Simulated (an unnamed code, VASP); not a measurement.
## Cross-check of GaN between VASP and the unnamed code

One calculation is typed for both programs; each brings its own data sets. How far apart do they land? The cell is taken from a series of runs on this material, whose earlier steps may have relaxed, scaled, displaced or heated it; both programs get it as it stands.

Main program and level: unnamed code; plane waves, with VASP 6.6.1 beside it; PBEsol.

## (1) Set-up

Symmetry: P6_3mc, No. 186, hexagonal system. Conventional cell: a = 3.197 Å, b = 3.197 Å, c = 5.207 Å, α = 90.00°, β = 90.00°, γ = 120.00°. Ga has 4 N at 1.95 to 1.97 Å nearest. N has 4 Ga at 1.95 to 1.97 Å nearest. Farther neighbours and most contacts between anions are not listed.

## (2) VASP: dielectric response, PBEsol

The response to a field tests empty states and converges slowly with the mesh.

Lines of VASP's logs that name or quote its potential files are left out.

Contents of INCAR:

```
SYSTEM = GaN
PREC = Accurate
ENCUT = 520
EDIFF = 1E-08
NELM = 120
ISMEAR = 0
SIGMA = 0.01
LREAL = .FALSE.
ALGO = Normal
GGA = PS
NBANDS = 24
LORBIT = 11
LWAVE = .FALSE.
LCHARG = .FALSE.
ISIF = 2
LEPSILON = .TRUE.
LASPH = .TRUE.
GGA_COMPAT = .FALSE.
EFERMI = MIDGAP
KPAR = 2
```

Contents of POSCAR:

```
GaN
1.0
    3.1972000000      0.0000000000      0.0000000000
   -1.5986000000      2.7688564210      0.0000000000
    0.0000000000      0.0000000000      5.2070000000
Ga N
2 2
Direct
    0.6666666667      0.3333333333      0.5912000000
    0.3333333333      0.6666666667      0.0912000000
    0.6666666667      0.3333333333      0.9688000000
    0.3333333333      0.6666666667      0.4688000000
```

Contents of KPOINTS:

```
Automatic mesh
0
Gamma
11 11 6
0 0 0
```

Potentials, in the order of the species: Ga_d and N (PBE family, release 64).

The run is started by

```console
$ mpirun -np 2 vasp_std
```

Numbers of over 12 decimals in the logs are rounded to 6 here.

The program printed:

```text
[banner, memory and clock lines left out]
running    2 mpi-ranks, on    1 nodes
 distrk:  each k-point on    1 cores,    2 groups
 distr:  one band on    1 cores,    1 groups

 POSCAR found type information on POSCAR GaN
 POSCAR found :  2 types and       4 ions
|                                                                             |
|               ----> ADVICE to this user running VASP <----                  |
|                                                                             |
|     You enforced a specific xc type in the INCAR file but a different       |
|     [... a line on the potential file left out ...]
|     I HOPE YOU KNOW WHAT YOU ARE DOING!                                     |
|                                                                             |

 LDA part: xc-table for (Slater+PW92), standard interpolation
 POSCAR, INCAR and KPOINTS ok, starting setup
 FFT: planning ... GRIDC
 FFT: planning ... GRID_SOFT
 FFT: planning ... GRID
 WAVECAR not read
 entering main loop
       N       E                     dE             d eps       ncg     rms          rms(c)
DAV:   1     0.276072417002E+03    0.27607E+03   -0.18123E+04  3224   0.279E+03
DAV:   2     0.377091327764E+01   -0.27230E+03   -0.26098E+03  3424   0.520E+02
DAV:   3    -0.287477799402E+02   -0.32519E+02   -0.32156E+02  3624   0.145E+02
DAV:   4    -0.298454285793E+02   -0.10976E+01   -0.10953E+01  4000   0.292E+01
DAV:   5    -0.298620893934E+02   -0.16661E-01   -0.16655E-01  3624   0.330E+00    0.102E+01
DAV:   6    -0.262427348776E+02    0.36194E+01   -0.11059E+01  5344   0.521E+01    0.306E+00
DAV:   7    -0.263067236330E+02   -0.63989E-01   -0.13668E+00  3216   0.894E+00    0.262E+00
DAV:   8    -0.262839240615E+02    0.22800E-01   -0.22906E-01  5304   0.611E+00    0.961E-01
DAV:   9    -0.262626849535E+02    0.21239E-01   -0.82335E-02  5224   0.465E+00    0.315E-01
DAV:  10    -0.262634347340E+02   -0.74978E-03   -0.46035E-03  3512   0.626E-01    0.792E-02
DAV:  11    -0.262632553360E+02    0.17940E-03   -0.12282E-03  4832   0.636E-01    0.401E-02
DAV:  12    -0.262632685717E+02   -0.13236E-04   -0.13493E-04  3288   0.815E-02    0.486E-02
DAV:  13    -0.262632831920E+02   -0.14620E-04   -0.14965E-05  5248   0.330E-02    0.695E-02
DAV:  14    -0.262633252533E+02   -0.42061E-04   -0.44502E-05  4944   0.547E-02    0.119E-01
DAV:  15    -0.262633660518E+02   -0.40799E-04   -0.24922E-05  5360   0.515E-02    0.153E-01
DAV:  16    -0.262633401009E+02    0.25951E-04   -0.79759E-06  4712   0.324E-02    0.134E-01
DAV:  17    -0.262632979970E+02    0.42104E-04   -0.31211E-05  5240   0.549E-02    0.917E-02
DAV:  18    -0.262632635053E+02    0.34492E-04   -0.71591E-05  5232   0.864E-02    0.280E-02
DAV:  19    -0.262632600729E+02    0.34323E-05   -0.20629E-05  4864   0.383E-02    0.283E-03
DAV:  20    -0.262632600144E+02    0.58495E-07   -0.12754E-06  3536   0.792E-03    0.125E-03
DAV:  21    -0.262632600137E+02    0.72305E-09   -0.71730E-08  3552   0.202E-03
   1 F= -.26263260E+02 E0= -.26263260E+02  d E =0.000000E+00
 Linear response reoptimize wavefunctions to high precision
DAV:   1    -0.262632600230E+02   -0.92377E-08   -0.12430E-08  3328   0.126E-03
DAV:   2    -0.262632600231E+02   -0.92768E-10   -0.11674E-09  1736   0.313E-04
DAV:   3    -0.262632600231E+02   -0.27285E-10   -0.10773E-10  1664   0.997E-05
 Linear response G [H, r] |phi>, progress :
  Direction:   1
       N       E                     dE             d eps       ncg     rms
RMM:   1    -0.891419770859E+02   -0.89142E+02    0.11287E+02  3680   0.340E+02
 LRF_COMMUTATOR internal error: the vector H(1)-e(1) S(1) |phi(0)> is not orthog
 onal to |phi(0)> (-1.005769280019615E-004,4.857225732735060E-016)
 LRF_COMMUTATOR internal error: the vector H(1)-e(1) S(1) |phi(0)> is not orthog
 onal to |phi(0)> (1.005769279991617E-004,1.245531455751347E-015)
RMM:   2    -0.853508362612E+02    0.37911E+01   -0.25606E+02  5616   0.839E+01
 LRF_COMMUTATOR internal error: the vector H(1)-e(1) S(1) |phi(0)> is not orthog
 onal to |phi(0)> (-1.005769280120125E-004,-3.625572064791527E-016)
 LRF_COMMUTATOR internal error: the vector H(1)-e(1) S(1) |phi(0)> is not orthog
 onal to |phi(0)> (1.005769280019511E-004,7.411172370241914E-015)
RMM:   3    -0.885406968299E+02   -0.31899E+01   -0.21051E+01  6244   0.276E+01
RMM:   4    -0.887066786034E+02   -0.16598E+00   -0.18115E+00  6410   0.661E+00
RMM:   5    -0.887158593507E+02   -0.91807E-02   -0.14638E-01  6472   0.189E+00
RMM:   6    -0.887180016002E+02   -0.21422E-02   -0.24380E-02  6537   0.664E-01
RMM:   7    -0.887182355886E+02   -0.23399E-03   -0.35334E-03  6616   0.237E-01
RMM:   8    -0.887182570691E+02   -0.21480E-04   -0.35898E-04  6621   0.952E-02
RMM:   9    -0.887182987693E+02   -0.41700E-04   -0.14967E-04  6746   0.388E-02
RMM:  10    -0.887182904653E+02    0.83039E-05    0.45399E-05  6650   0.169E-02
[...]
onal to |phi(0)> (1.180389015430772E-004,3.580469254416130E-015)
 LRF_COMMUTATOR internal error: the vector H(1)-e(1) S(1) |phi(0)> is not orthog
 onal to |phi(0)> (-1.062225060817351E-004,-1.084549117180700E-014)
 LRF_COMMUTATOR internal error: the vector H(1)-e(1) S(1) |phi(0)> is not orthog
 onal to |phi(0)> (-1.062225060838619E-004,1.177530295493057E-014)
 LRF_COMMUTATOR internal error: the vector H(1)-e(1) S(1) |phi(0)> is not orthog
[...]
RMM:   2    -0.735369690002E+00   -0.63593E+00   -0.20126E-01  5998   0.232E+00
RMM:   3    -0.755047232319E+00   -0.19678E-01   -0.49023E-02  6218   0.660E-01
RMM:   4    -0.756074805440E+00   -0.10276E-02   -0.35867E-03  6268   0.194E-01
RMM:   5    -0.756173605101E+00   -0.98800E-04   -0.40883E-04  6292   0.576E-02
RMM:   6    -0.756183712550E+00   -0.10107E-04   -0.75501E-05  6342   0.210E-02
RMM:   7    -0.756187819286E+00   -0.41067E-05   -0.20533E-05  6322   0.803E-03
RMM:   8    -0.756187956682E+00   -0.13740E-06   -0.19420E-06  6091   0.325E-03
RMM:   9    -0.756188201007E+00   -0.24432E-06   -0.77056E-07  5419   0.125E-03
RMM:  10    -0.756188185037E+00    0.15970E-07    0.13362E-07  4841   0.502E-04
RMM:  11    -0.756188207895E+00   -0.22858E-07   -0.10981E-08  4195   0.203E-04
RMM:  12    -0.756188202193E+00    0.57020E-08    0.62110E-08  2854   0.955E-05
 change of polarisation eV/A/(eV/A) component  2 :    -0.442     1.512    -0.109
 dielectric tensor                  component  2 :    -1.733     6.937    -0.430
 Linear response to external field (no local field effect), progress :
  Direction:   3
       N       E                     dE             d eps       ncg     rms          rms(c)
RMM:   1    -0.118921950952E+00   -0.11892E+00    0.33918E+00  3384   0.926E+00
RMM:   2    -0.657018444089E+00   -0.53810E+00   -0.11181E-01  5942   0.208E+00
RMM:   3    -0.669077720418E+00   -0.12059E-01   -0.24649E-02  6132   0.598E-01
RMM:   4    -0.669769951568E+00   -0.69223E-03   -0.20973E-03  6198   0.169E-01
RMM:   5    -0.669818892092E+00   -0.48941E-04   -0.21675E-04  6281   0.506E-02
RMM:   6    -0.669824879077E+00   -0.59870E-05   -0.37362E-05  6289   0.173E-02
RMM:   7    -0.669826134952E+00   -0.12559E-05   -0.62745E-06  6268   0.645E-03
RMM:   8    -0.669826299406E+00   -0.16445E-06   -0.95403E-07  5894   0.240E-03
RMM:   9    -0.669826347430E+00   -0.48024E-07   -0.27615E-07  5232   0.959E-04
RMM:  10    -0.669826353069E+00   -0.56385E-08   -0.61632E-08  4411   0.393E-04
 change of polarisation eV/A/(eV/A) component  3 :    -0.139    -0.109     1.340
 dielectric tensor                  component  3 :    -0.545    -0.429     6.259
 Linear response to external field, progress :
  Direction:   1
       N       E                     dE             d eps       ncg     rms          rms(c)
RMM:   1    -0.101760369861E+00   -0.10176E+00    0.34423E+00 10732   0.941E+00
RMM:   2    -0.626050573333E+00   -0.52429E+00   -0.20656E-01 19052   0.226E+00    0.123E+00
RMM:   3    -0.634472214414E+00   -0.84216E-02   -0.40441E-02 19038   0.880E-01    0.721E-01
RMM:   4    -0.662625626783E+00   -0.28153E-01   -0.12526E-02 19286   0.782E-01    0.559E-02
RMM:   5    -0.662727838542E+00   -0.10221E-03   -0.88592E-04 19864   0.186E-01    0.388E-02
RMM:   6    -0.663451271042E+00   -0.72343E-03   -0.11855E-04 19498   0.594E-02    0.110E-02
RMM:   7    -0.663857843121E+00   -0.40657E-03   -0.24419E-05 19628   0.205E-02    0.254E-03
RMM:   8    -0.663920324726E+00   -0.62482E-04   -0.18559E-07 19887   0.758E-03    0.453E-04
RMM:   9    -0.663934226032E+00   -0.13901E-04    0.84674E-07 20218   0.220E-03    0.197E-04
RMM:  10    -0.663926893428E+00    0.73326E-05    0.11923E-07 20038   0.817E-04    0.403E-05
RMM:  11    -0.663927523914E+00   -0.63049E-06    0.32269E-07 19044   0.272E-04    0.181E-05
RMM:  12    -0.663927991287E+00   -0.46737E-06    0.80641E-08 12515   0.111E-04    0.560E-06
 change of polarisation eV/A/(eV/A) component  1 :     1.242    -0.084     0.000
 dielectric tensor                  component  1 :     5.874    -0.329     0.000
 Linear response to external field, progress :
  Direction:   2
       N       E                     dE             d eps       ncg     rms          rms(c)
RMM:   1    -0.102338054555E+00   -0.10234E+00    0.34365E+00 10780   0.931E+00
RMM:   2    -0.626631700519E+00   -0.52429E+00   -0.19516E-01 19102   0.223E+00    0.123E+00
RMM:   3    -0.634458852031E+00   -0.78272E-02   -0.40371E-02 19111   0.868E-01    0.722E-01
RMM:   4    -0.662729159645E+00   -0.28270E-01   -0.12645E-02 19345   0.786E-01    0.579E-02
RMM:   5    -0.662755794981E+00   -0.26635E-04   -0.87552E-04 19960   0.190E-01    0.407E-02
RMM:   6    -0.663208513663E+00   -0.45272E-03   -0.10070E-04 19346   0.575E-02    0.791E-03
RMM:   7    -0.663784911946E+00   -0.57640E-03   -0.18356E-05 19442   0.206E-02    0.377E-03
RMM:   8    -0.663916509774E+00   -0.13160E-03    0.98332E-07 19784   0.830E-03    0.632E-04
RMM:   9    -0.663931079270E+00   -0.14569E-04    0.17171E-06 20314   0.274E-03    0.237E-04
RMM:  10    -0.663928310423E+00    0.27688E-05    0.17875E-06 18662   0.101E-03    0.848E-05
RMM:  11    -0.663927732177E+00    0.57825E-06    0.42100E-07 19642   0.378E-04    0.259E-05
RMM:  12    -0.663927589887E+00    0.14229E-06    0.27523E-07 17226   0.139E-04    0.121E-05
RMM:  13    -0.663928002853E+00   -0.41297E-06    0.92501E-08  8923   0.549E-05    0.367E-06
 change of polarisation eV/A/(eV/A) component  2 :    -0.187     1.242    -0.000
 dielectric tensor                  component  2 :    -0.734     5.874    -0.000
 Linear response to external field, progress :
  Direction:   3
       N       E                     dE             d eps       ncg     rms          rms(c)
RMM:   1    -0.118921950952E+00   -0.11892E+00    0.33918E+00  3384   0.926E+00
RMM:   2    -0.657021128837E+00   -0.53810E+00   -0.11184E-01  5944   0.208E+00    0.125E+00
RMM:   3    -0.660857424055E+00   -0.38363E-02   -0.25392E-02  5910   0.827E-01    0.726E-01
RMM:   4    -0.688807218417E+00   -0.27950E-01   -0.10236E-02  6038   0.714E-01    0.521E-02
RMM:   5    -0.689784853091E+00   -0.97763E-03   -0.77266E-04  6104   0.177E-01    0.374E-02
RMM:   6    -0.690658402325E+00   -0.87355E-03   -0.84063E-05  5913   0.545E-02    0.763E-03
RMM:   7    -0.690956053720E+00   -0.29765E-03   -0.11633E-05  6044   0.185E-02    0.260E-03
RMM:   8    -0.690942599919E+00    0.13454E-04   -0.55317E-06  6136   0.615E-03    0.617E-04
RMM:   9    -0.690970211133E+00   -0.27611E-04   -0.15099E-06  6143   0.222E-03    0.176E-04
RMM:  10    -0.690969374081E+00    0.83705E-06   -0.60970E-07  6075   0.824E-04    0.104E-04
RMM:  11    -0.690968616123E+00    0.75796E-06   -0.11901E-07  6063   0.331E-04    0.149E-05
RMM:  12    -0.690969578688E+00   -0.96257E-06   -0.74828E-08  4606   0.116E-04    0.773E-06
 change of polarisation eV/A/(eV/A) component  3 :    -0.137    -0.108     1.295
 dielectric tensor                  component  3 :    -0.539    -0.424     6.085
 Born effective charges drift removed
```

From OUTCAR (step 2):

```text
ion  position               nearest neighbor table
   1  0.667  0.333  0.591-   4 1.95   4 1.95   4 1.95   3 1.97
   2  0.333  0.667  0.091-   3 1.95   3 1.95   3 1.95   4 1.97
   3  0.667  0.333  0.969-   2 1.95   2 1.95   2 1.95   1 1.97
   4  0.333  0.667  0.469-   1 1.95   1 1.95   1 1.95   2 1.97

  LATTYP: Found a hexagonal cell.
 ALAT       =     3.1972000000
 C/A-ratio  =     1.6286125360

 Subroutine GETGRP returns: Found 12 space group operations
 (whereof  6 operations were pure point group operations)

The static configuration has the point symmetry C_3v.
 The point group associated with its full space group is C_6v.

 Found     64 irreducible k-points:

   k-points           NKPTS =     64   k-points in BZ     NKDIM =     64   number of bands    NBANDS=     24

   dimension x,y,z NGX =    24 NGY =   24 NGZ =   40
   dimension x,y,z NGXF=    48 NGYF=   48 NGZF=   80

   ENCUT  =  520.0 eV  38.22 Ry    6.18 a.u.   5.94  5.94  9.68*2*pi/ulx,y,z

   NELECT =      36.0000    total number of electrons

 k-points in reciprocal lattice and weights: Automatic mesh
   0.00000000  0.00000000  0.00000000       0.001
   0.09090909 -0.00000000  0.00000000       0.008
   0.18181818  0.00000000  0.00000000       0.008
   0.27272727  0.00000000  0.00000000       0.008
   0.36363636  0.00000000  0.00000000       0.008
   0.45454545  0.00000000  0.00000000       0.008
   0.09090909  0.09090909  0.00000000       0.008
   0.18181818  0.09090909  0.00000000       0.017
   0.27272727  0.09090909  0.00000000       0.017
[...]
0.27272727  0.27272727  0.50000000       0.008
   0.36363636  0.27272727  0.50000000       0.008

 average (electrostatic) potential at core
       1 -63.4110       2 -63.4110       3 -62.2442       4 -62.2442

  Total       -0.7270044     -0.7270044     -0.8055052      0.0000000      0.0000000     -0.0000000
  in kB      -25.2691009    -25.2691009    -27.9976201      0.0000000      0.0000000     -0.0000000
  external PRESSURE =     -26.1786073 kB  Pullay stress =       0.0000000 kB

  energy-cutoff  :      520.00
  volume of cell :       46.10
      direct lattice vectors                 reciprocal lattice vectors
     3.197200000  0.000000000  0.000000000     0.312773677  0.180579967  0.000000000
    -1.598600000  2.768856421  0.000000000     0.000000000  0.361159933  0.000000000
     0.000000000  0.000000000  5.207000000     0.000000000  0.000000000  0.192049165

 POSITION                                       TOTAL-FORCE (eV/Angst)
 -----------------------------------------------------------------------------------
      1.59860      0.92295      3.07838        -0.000000      0.000000      0.050077
     -0.00000      1.84590      0.47488         0.000000      0.000000      0.050077
      1.59860      0.92295      5.04454        -0.000000      0.000000     -0.050077
     -0.00000      1.84590      2.44104         0.000000      0.000000     -0.050077
 -----------------------------------------------------------------------------------
    total drift:                               -0.000001     -0.000002      0.002009

 MACROSCOPIC STATIC DIELECTRIC TENSOR (including local field effects in DFT)
 ------------------------------------------------------
           5.874064     0.000000     0.000000
           0.000000     5.874064     0.000000
           0.000000     0.000000     6.084514
 ------------------------------------------------------

 PIEZOELECTRIC TENSOR (including local field effects)  for field in x, y, z        (C/m^2)
          XX          YY          ZZ          XY          YZ          ZX
  --------------------------------------------------------------------------------
  x     0.00000     0.00000     0.00000     0.00000     0.00000     0.54823
  y    -0.00000     0.00000     0.00000     0.00000     0.54823     0.00000
  z     0.50282     0.50282    -1.02752     0.00000     0.00000     0.00000

 BORN EFFECTIVE CHARGES (including local field effects) (in |e|, cummulative output)
 ---------------------------------------------------------------------------------
 ion    1
    1     2.60801     0.00000    -0.00000
    2     0.00000     2.60801     0.00000
    3     0.00000     0.00000     2.75287
 ion    2
    1     2.60801     0.00000     0.00000
    2    -0.00000     2.60801     0.00000
    3     0.00000    -0.00000     2.75287
 ion    3
    1    -2.60801     0.00000     0.00000
    2     0.00000    -2.60801     0.00000
    3     0.00000    -0.00000    -2.75287
 ion    4
    1    -2.60801     0.00000    -0.00000
    2     0.00000    -2.60801    -0.00000
    3     0.00000     0.00000    -2.75287
```

The dielectric response converges more slowly with the mesh than energies do, so tensor and charges may still move on a finer one.

[end of part 1 of 2]

[Lines on the potential files, build, host, timing and source positions are cut from VASP's logs without a mark.]

[Logs are printed without paths, hosts, clocks, repeated set-up lines and the standing remarks that a program may print on its own settings, such as how far it seeks lower states.]

[Hosts, paths, dates, database ids (printed as entryN), source tags and the programs' standing remarks are cut or masked in the printed files.]

[VASP runs that did not converge can be left out without a line of their own.]
